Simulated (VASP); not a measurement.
# Si (P6_3/mmc) in VASP: further runs

One crystal, Si, is run at these levels: PBE; tasks: single point.

Program: VASP 6.6.1. These are calculated values, not measurements. Logs are shortened: lines on timing, memory, paths and dates and some standing lists are left out, and cuts for length are marked.

## 1. The crystal as given

The structure is hexagonal, space group P6_3/mmc (No. 194). The conventional cell has a = 3.831 Å, b = 3.831 Å, c = 6.333 Å, α = 90.00°, β = 90.00°, γ = 120.00°. Around Si (site symmetry 3m) lie 4 Si at 2.35 to 2.37 Å.

This isn't the form of Si at room conditions, which is diamond.

## 2. Single point, PBE

INCAR reads:

```
SYSTEM = Si
PREC = Accurate
ENCUT = 520
EDIFF = 1E-6
ISMEAR = 1
SIGMA = 0.0717
LREAL = .False.
LASPH = .True.
NELM = 60
ALGO = Normal
ISIF = 2
LWAVE = .False.
LCHARG = .False.
GGA = PE
NBANDS = 16
```

KPOINTS reads:

```
regular mesh
0
Gamma
  5 5 3
  0 0 0
```

POSCAR reads:

```
Si
1.0
    3.8313174600      0.0000000000      0.0000000000
   -1.9156587300      3.3180182500      0.0000000000
    0.0000000000      0.0000000000      6.3326220000
Si
4
Direct
    0.3333333301      0.6666666707      0.0630095006
    0.6666666699      0.3333333293      0.5630095006
    0.3333333301      0.6666666707      0.4369904994
    0.6666666699      0.3333333293      0.9369904994
```

Potentials or basis: VASP PAW PBE potentials, release 64 (Si).

Run with:

```console
$ cat potpaw_PBE.64/Si/POTCAR > POTCAR
$ mpirun -np 1 vasp_std > vasp.out
```

OUTCAR:

```text
SYSTEM = Si
   PREC = Accurate
   ENCUT = 520
   EDIFF = 1E-6
   ISMEAR = 1
   LREAL = .False.
   LASPH = .True.
   NELM = 60
   ISIF = 2
   GGA = PE

 ion  position               nearest neighbor table
   1  0.333  0.667  0.063-   4 2.35   4 2.35   4 2.35   3 2.37
   2  0.667  0.333  0.563-   3 2.35   3 2.35   3 2.35   4 2.37
   3  0.333  0.667  0.437-   2 2.35   2 2.35   2 2.35   1 2.37
   4  0.667  0.333  0.937-   1 2.35   1 2.35   1 2.35   2 2.37

  LATTYP: Found a hexagonal cell.
 ALAT       =     3.8313174600
 C/A-ratio  =     1.6528575526

  Lattice vectors:

 A1 = (   3.8313174600,   0.0000000000,   0.0000000000)
 A2 = (  -1.9156587300,   3.3180182500,   0.0000000000)
 A3 = (   0.0000000000,   0.0000000000,   6.3326220000)

Analysis of symmetry for initial positions (statically):
=====================================================================
 Subroutine PRICEL returns:
 Original cell was already a primitive cell.

 Routine SETGRP: Setting up the symmetry group for a
 hexagonal supercell.

 Subroutine GETGRP returns: Found 24 space group operations
 (whereof 12 operations were pure point group operations)
 out of a pool of 24 trial point group operations.

The static configuration has the point symmetry D_3d.
 The point group associated with its full space group is D_6h.

Analysis of symmetry for dynamics (positions and initial velocities):
=====================================================================
 Subroutine PRICEL returns:
 Original cell was already a primitive cell.

 Routine SETGRP: Setting up the symmetry group for a
 hexagonal supercell.

 Subroutine GETGRP returns: Found 24 space group operations
 (whereof 12 operations were pure point group operations)
 out of a pool of 24 trial point group operations.

The dynamic configuration has the point symmetry D_3d.
 The point group associated with its full space group is D_6h.

 Subroutine INISYM returns: Found 24 space group operations
 (whereof 12 operations are pure point group operations),
 and found     1 'primitive' translations

----------------------------------------------------------------------------------------

                                     Primitive cell

  volume of cell :      80.5027

  direct lattice vectors                    reciprocal lattice vectors
     3.831317460  0.000000000  0.000000000     0.261006823  0.150692360  0.000000000
    -1.915658730  3.318018250  0.000000000     0.000000000  0.301384720  0.000000000
     0.000000000  0.000000000  6.332622000     0.000000000  0.000000000  0.157912473

  length of vectors
     3.831317460  3.831317460  6.332622000     0.301384720  0.301384720  0.157912473

  position of ions in fractional coordinates (direct lattice)
     0.333333330  0.666666671  0.063009501
     0.666666670  0.333333329  0.563009501
     0.333333330  0.666666671  0.436990499
     0.666666670  0.333333329  0.936990499

  ion indices of the primitive-cell ions
   primitive index   ion index
                 1           1
                 2           2
                 3           3
                 4           4

----------------------------------------------------------------------------------------

 KPOINTS: regular mesh

Automatic generation of k-mesh.
 Grid dimensions read from file:
 generate k-points for:    5    5    3

 Generating k-lattice:

  Cartesian coordinates                     Fractional coordinates (reciprocal lattice)
     0.052201365  0.030138472  0.000000000     0.200000000 -0.000000000  0.000000000
     0.000000000  0.060276944  0.000000000     0.000000000  0.200000000  0.000000000
     0.000000000  0.000000000  0.052637491     0.000000000  0.000000000  0.333333333

  Length of vectors
     0.060276944  0.060276944  0.052637491

  Shift w.r.t. Gamma in fractional coordinates (k-lattice)
     0.000000000  0.000000000  0.000000000

 Subroutine IBZKPT returns following result:
 ===========================================

 Found     10 irreducible k-points:

 Following reciprocal coordinates:
            Coordinates               Weight
  0.000000  0.000000  0.000000      1.000000
  0.200000  0.000000  0.000000      6.000000
  0.400000 -0.000000  0.000000      6.000000
  0.200000  0.200000  0.000000      6.000000
  0.400000  0.200000  0.000000      6.000000
  0.000000  0.000000  0.333333      2.000000
  0.200000  0.000000  0.333333     12.000000
  0.400000 -0.000000  0.333333     12.000000
  0.200000  0.200000  0.333333     12.000000
  0.400000  0.200000  0.333333     12.000000
   k-points           NKPTS =     10   k-points in BZ     NKDIM =     10   number of bands    NBANDS=     16
   number of dos      NEDOS =    301   number of ions     NIONS =      4
   total plane-waves  NPLWV =  37632
   dimension x,y,z NGX =    28 NGY =   28 NGZ =   48
   dimension x,y,z NGXF=    56 NGYF=   56 NGZF=   96
   ions per type =               4
   NGX,Y,Z   is equivalent  to a cutoff of  12.15, 12.15, 12.60 a.u.
   NGXF,Y,Z  is equivalent  to a cutoff of  24.30, 24.30, 25.20 a.u.
 SYSTEM =  Si
   PREC   = accura    normal or accurate (medium, high low for compatibility)
   ISTART =      0    job   : 0-new  1-cont  2-samecut
   ICHARG =      2    charge: 1-file 2-atom 10-const
   ISPIN  =      1    spin polarized calculation?
   LNONCOLLINEAR =      F non collinear calculations
   LSORBIT =      F    spin-orbit coupling
   LASPH  =      T    aspherical Exc in radial PAW
   ENCUT  =  520.0 eV  38.22 Ry    6.18 a.u.   7.12  7.12 11.77*2*pi/ulx,y,z
   NELM   =     60;   NELMIN=  2; NELMDL= -5     # of ELM steps
   EDIFF  = 0.1E-05   stopping-criterion for ELM
   LREAL  =      F    real-space projection
   EDIFFG = 0.1E-04   stopping-criterion for IOM
   NSW    =      0    number of steps for IOM
   IBRION =     -1    ionic relax: 0-MD 1-quasi-New 2-CG
   NFREE  =      0    steps in history (QN), initial steepest desc. (CG)
   ISIF   =      2    stress and relaxation
   ISYM   =      2    0-nonsym 1-usesym 2-fastsym
   POTIM  = 0.5000    time-step for ionic-motion
   TEBEG  =    0.0;   TEEND  =   0.0 temperature during run
   PSTRESS=    0.0 pullay stress
   NELECT =      16.0000    total number of electrons
   NUPDOWN=      -1.0000    fix difference up-down
   EMIN   =  10.00;   EMAX   =-10.00  energy-range for DOS
   EFERMI =   0.00;   METHOD = LEGACY
   ISMEAR =     1;   SIGMA  =   0.07  broadening in eV -4-tet -1-fermi 0-gaus
   EFERMI_NEDOS =   21; number of points for ismear=-14 and -15
   IALGO  =     38    algorithm
   IMIX   =      4    mixing-type and parameters
     AMIX     =   0.40;   BMIX     =  1.00
     AMIX_MAG =   1.60;   BMIX_MAG =  1.00
  volume/ion in A,a.u.               =      20.13       135.81
  Fermi-wavevector in a.u.,A,eV,Ry     =   0.955384  1.805414 12.418837  0.912759
  Thomas-Fermi vector in A             =   2.084217
   LORBIT       =      0    0 simple, 1 ext, 2 COOP (PROOUT), +10 PAW based schemes
   GGA     = PE    functional components
   LHFCALC =     F    Hartree Fock is set to
   AEXX    =    0.0000 exact exchange contribution
   IVDW    =     0    specifies the selected vdW correction
   LEPSILON=     F    determine dielectric tensor
   LRPA    =     F    only Hartree local field effects (RPA)
 non-spin polarized calculation
 Methfessel and Paxton  Order N= 1 SIGMA  =   0.07
  energy-cutoff  :      520.00
  volume of cell :       80.50
 maximum number of plane-waves:      2183
   NGX = 15   NGY = 15   NGZ = 23

 number of electron      15.9999999 magnetization

 Free energy of the ion-electron system (eV)
  ---------------------------------------------------
  ext. energy  EPLUGINS =         0.00000000
  ---------------------------------------------------
  free energy    TOTEN  =       -21.56918585 eV

  energy without entropy =      -21.56929671  energy(sigma->0) =      -21.56922280

 E-fermi :   6.1014     XC(G=0):  -9.3766

 val. band max:        6.0410442015   @ k =   0.0000   0.0000   0.0000
 cond. band min:       6.5756181782   @ k =   0.4000  -0.0000   0.0000
 fundamental gap:      0.5345739767
 Fermi energy:         6.1014068455

 k-point     1 :       0.0000    0.0000    0.0000
  band No.  band energies     occupation
      1      -6.1529      2.00000
      2      -3.8682      2.00000
      3      -1.1757      2.00000
      4       4.5223      2.00000
      5       4.5223      2.00000
      6       5.6874      2.00000
[... 8 lines left out ...]
     15      10.2062      0.00000
     16      11.9589      0.00000

 k-point     2 :       0.2000    0.0000    0.0000
  band No.  band energies     occupation
      1      -5.6919      2.00000
      2      -3.3965      2.00000
      3      -0.9946      2.00000
      4       2.1966      2.00000
      5       3.6655      2.00000
      6       3.8126      2.00000
[... 8 lines left out ...]
     15      11.7659      0.00000
     16      11.7687      0.00000

 k-point     3 :       0.4000   -0.0000    0.0000
  band No.  band energies     occupation
      1      -4.4394      2.00000
      2      -2.0940      2.00000
      3      -1.8407      2.00000
      4       0.7837      2.00000
      5       1.1875      2.00000
      6       3.0863      2.00000
[... 8 lines left out ...]
     15      12.7153      0.00000
     16      13.8368      0.00000

 k-point     4 :       0.2000    0.2000    0.0000
  band No.  band energies     occupation
      1      -4.8116      2.00000
      2      -2.4867      2.00000
      3      -1.2905      2.00000
      4       1.3843      2.00000
      5       1.7464      2.00000
      6       2.1274      2.00000
[... 8 lines left out ...]
     15      11.3681      0.00000
     16      12.7802      0.00000

 k-point     5 :       0.4000    0.2000    0.0000
  band No.  band energies     occupation
      1      -3.6140      2.00000
      2      -2.5055      2.00000
      3      -1.2072      2.00000
      4      -0.0101      2.00000
      5       1.2261      2.00000
      6       2.0795      2.00000
[... 8 lines left out ...]
     15      12.2657      0.00000
     16      13.2741      0.00000

 k-point     6 :       0.0000    0.0000    0.3333
  band No.  band energies     occupation
      1      -5.7967      2.00000
      2      -4.7977      2.00000
      3       0.4238      2.00000
      4       3.3296      2.00000
      5       4.7955      2.00000
      6       4.7955      2.00000
[... 8 lines left out ...]
     15      11.2527      0.00000
     16      12.9760      0.00000

 k-point     7 :       0.2000    0.0000    0.3333
  band No.  band energies     occupation
      1      -5.3379      2.00000
      2      -4.3420      2.00000
      3       0.4640      2.00000
      4       2.5034      2.00000
      5       2.6795      2.00000
      6       4.0980      2.00000
[... 8 lines left out ...]
     15      11.5906      0.00000
     16      11.9846      0.00000

 k-point     8 :       0.4000   -0.0000    0.3333
  band No.  band energies     occupation
      1      -4.1011      2.00000
      2      -3.1568      2.00000
      3      -1.0876      2.00000
      4      -0.0580      2.00000
      5       2.4027      2.00000
      6       3.3783      2.00000
[... 8 lines left out ...]
     15      13.0033      0.00000
     16      14.6796      0.00000

 k-point     9 :       0.2000    0.2000    0.3333
  band No.  band energies     occupation
      1      -4.4657      2.00000
      2      -3.4896      2.00000
      3      -0.3795      2.00000
      4       0.8206      2.00000
      5       2.4122      2.00000
      6       2.4773      2.00000
[... 8 lines left out ...]
     15      10.9322      0.00000
     16      12.6948      0.00000

 k-point    10 :       0.4000    0.2000    0.3333
  band No.  band energies     occupation
      1      -3.3143      2.00000
      2      -2.6532      2.00000
      3      -1.4654      2.00000
      4      -0.7738      2.00000
      5       1.6675      2.00000
      6       2.5498      2.00000
[... 8 lines left out ...]
     15      13.4290      0.00000
     16      13.7034      0.00000

------------------------ aborting loop because EDIFF is reached ----------------------------------------

  FORCE on cell =-STRESS in cart. coord.  units (eV):
  Direction    XX          YY          ZZ          XY          YZ          ZX
  --------------------------------------------------------------------------------------
  -------------------------------------------------------------------------------------
  Total        0.8283988      0.8283988      0.6353961      0.0000000      0.0000000      0.0000000
  in kB       16.4869215     16.4869215     12.6457514      0.0000000      0.0000000      0.0000000
  external PRESSURE =      15.2065315 kB  Pullay stress =       0.0000000 kB

 VOLUME and BASIS-vectors are now :
 -----------------------------------------------------------------------------
  energy-cutoff  :      520.00
  volume of cell :       80.50
      direct lattice vectors                 reciprocal lattice vectors
     3.831317460  0.000000000  0.000000000     0.261006823  0.150692360  0.000000000
    -1.915658730  3.318018250  0.000000000     0.000000000  0.301384720  0.000000000
     0.000000000  0.000000000  6.332622000     0.000000000  0.000000000  0.157912473

 POSITION                                       TOTAL-FORCE (eV/Angst)
 -----------------------------------------------------------------------------------
     -0.00000      2.21201      0.39902        -0.000000      0.000000     -0.021386
      1.91566      1.10601      3.56533         0.000000     -0.000000     -0.021386
     -0.00000      2.21201      2.76730        -0.000000      0.000000      0.021386
      1.91566      1.10601      5.93361         0.000000     -0.000000      0.021386
 -----------------------------------------------------------------------------------
    total drift:                               -0.000000      0.000000     -0.000000

  FREE ENERGIE OF THE ION-ELECTRON SYSTEM (eV)
  ---------------------------------------------------
  free  energy   TOTEN  =       -21.5691858509 eV

  energy  without entropy=      -21.5692967069  energy(sigma->0) =      -21.56922280
```

Run time: 9.9 s. Hardware: 1 thread of AMD EPYC 7R13 (Zen 3), shared host; peak memory 0.14 GiB.

What came out:

```yaml
Free_energy: -21.5692 eV
Pressure: 1.5 GPa
Largest_force: 0.021 eV/Å
Band_gap_on_the_k_mesh: 0.53 eV, indirect (least direct gap 1.03 eV)
```

Forces on the atoms (eV/Å):
```
Si   0.000  0.000 -0.021
Si   0.000  0.000 -0.021
Si   0.000  0.000  0.021
Si   0.000  0.000  0.021
```

Levels at points of the mesh, in eV from the valence-band top:
```tsv
k point	band 4	band 5	band 6	band 7	band 8	band 9	band 10	band 11	band 12	band 13
(0.00, 0.00, 0.00)	-1.52	-1.52	-0.35	0.00	0.00	1.03	2.00	2.00	2.34	3.51
```

Caveat: an odd mesh through Γ misses points on the zone boundary, where band edges often lie.

## 3. Single point, PBE

INCAR reads:

```
ALGO = Normal ; EDIFF = 1E-7
ENCUT = 520 ; GGA = PE
ISIF = 2 ; ISMEAR = 1
LASPH = True ; LCHARG = False
LREAL = False ; LWAVE = False
NBANDS = 16 ; NELM = 60
PREC = Accurate ; SIGMA = 0.0675
```

KPOINTS reads:

```
k-points
0
Gamma
  7 7 4
```

POSCAR is that of step 2.

Potentials or basis: VASP PAW PBE potentials, release 64 (Si).

Run with:

```console
$ cat potpaw_PBE.64/Si/POTCAR > POTCAR
$ mpirun -np 1 vasp_std > vasp.out
```

OUTCAR:

```text
EDIFF = 1E-7
   ENCUT = 520
   GGA = PE
   ISIF = 2
   ISMEAR = 1
   LASPH = True
   LREAL = False
   NELM = 60
   PREC = Accurate

 ion  position               nearest neighbor table
   1  0.333  0.667  0.063-   4 2.35   4 2.35   4 2.35   3 2.37
   2  0.667  0.333  0.563-   3 2.35   3 2.35   3 2.35   4 2.37
   3  0.333  0.667  0.437-   2 2.35   2 2.35   2 2.35   1 2.37
   4  0.667  0.333  0.937-   1 2.35   1 2.35   1 2.35   2 2.37

  LATTYP: Found a hexagonal cell.
 ALAT       =     3.8313174600
 C/A-ratio  =     1.6528575526

  Lattice vectors:

 A1 = (   3.8313174600,   0.0000000000,   0.0000000000)
 A2 = (  -1.9156587300,   3.3180182500,   0.0000000000)
 A3 = (   0.0000000000,   0.0000000000,   6.3326220000)

Analysis of symmetry for initial positions (statically):
=====================================================================
 Subroutine PRICEL returns:
 Original cell was already a primitive cell.

 Routine SETGRP: Setting up the symmetry group for a
 hexagonal supercell.

 Subroutine GETGRP returns: Found 24 space group operations
[... 172 lines left out ...]

 val. band max:        6.0300293095   @ k =   0.0000   0.0000   0.0000
 cond. band min:       6.5108924728   @ k =   0.4286   0.0000   0.0000
 fundamental gap:      0.4808631633
 Fermi energy:         6.0868560487

 k-point     1 :       0.0000    0.0000    0.0000
  band No.  band energies     occupation
      1      -6.1613      2.00000
      2      -3.8774      2.00000
      3      -1.1837      2.00000
      4       4.5126      2.00000
      5       4.5126      2.00000
      6       5.6773      2.00000
[... 433 lines left out ...]
      3      -1.1270      2.00000
      4      -1.1270      2.00000
      5       1.7697      2.00000
      6       1.7697      2.00000
[... 8 lines left out ...]
     15      11.8437      0.00000
     16      11.8437      0.00000

------------------------ aborting loop because EDIFF is reached ----------------------------------------

  FORCE on cell =-STRESS in cart. coord.  units (eV):
  Direction    XX          YY          ZZ          XY          YZ          ZX
  --------------------------------------------------------------------------------------
  -------------------------------------------------------------------------------------
  Total        0.7030115      0.7030115      0.6642961     -0.0000000     -0.0000000      0.0000000
  in kB       13.9914442     13.9914442     13.2209247     -0.0000000     -0.0000000      0.0000000
  external PRESSURE =      13.7346044 kB  Pullay stress =       0.0000000 kB

 VOLUME and BASIS-vectors are now :
 -----------------------------------------------------------------------------
  energy-cutoff  :      520.00
  volume of cell :       80.50
      direct lattice vectors                 reciprocal lattice vectors
     3.831317460  0.000000000  0.000000000     0.261006823  0.150692360  0.000000000
    -1.915658730  3.318018250  0.000000000     0.000000000  0.301384720  0.000000000
     0.000000000  0.000000000  6.332622000     0.000000000  0.000000000  0.157912473

 POSITION                                       TOTAL-FORCE (eV/Angst)
 -----------------------------------------------------------------------------------
     -0.00000      2.21201      0.39902        -0.000000     -0.000000     -0.010131
      1.91566      1.10601      3.56533         0.000000      0.000000     -0.010131
     -0.00000      2.21201      2.76730        -0.000000     -0.000000      0.010131
      1.91566      1.10601      5.93361         0.000000      0.000000      0.010131
 -----------------------------------------------------------------------------------
    total drift:                               -0.000000      0.000000     -0.000000

  FREE ENERGIE OF THE ION-ELECTRON SYSTEM (eV)
  ---------------------------------------------------
  free  energy   TOTEN  =       -21.6406396315 eV

  energy  without entropy=      -21.6406795661  energy(sigma->0) =      -21.64065294
```

It took 22 s on 1 thread of AMD EPYC 7R13 (Zen 3), shared host; peak memory 0.15 GiB.

What came out:

```yaml
Free_energy: -21.6406 eV
Pressure: 1.4 GPa
Largest_force: 0.010 eV/Å
Band_gap_on_the_k_mesh: 0.48 eV, indirect (least direct gap 1.03 eV)
```

Forces on the atoms (eV/Å):
```
Si   0.000  0.000 -0.010
Si   0.000  0.000 -0.010
Si   0.000  0.000  0.010
Si   0.000  0.000  0.010
```

Caveat: an odd mesh through Γ misses points on the zone boundary, where band edges often lie. PBE gaps usually lie below the measured ones, often by a third to a half.

(Continued in part 2 of 2.)
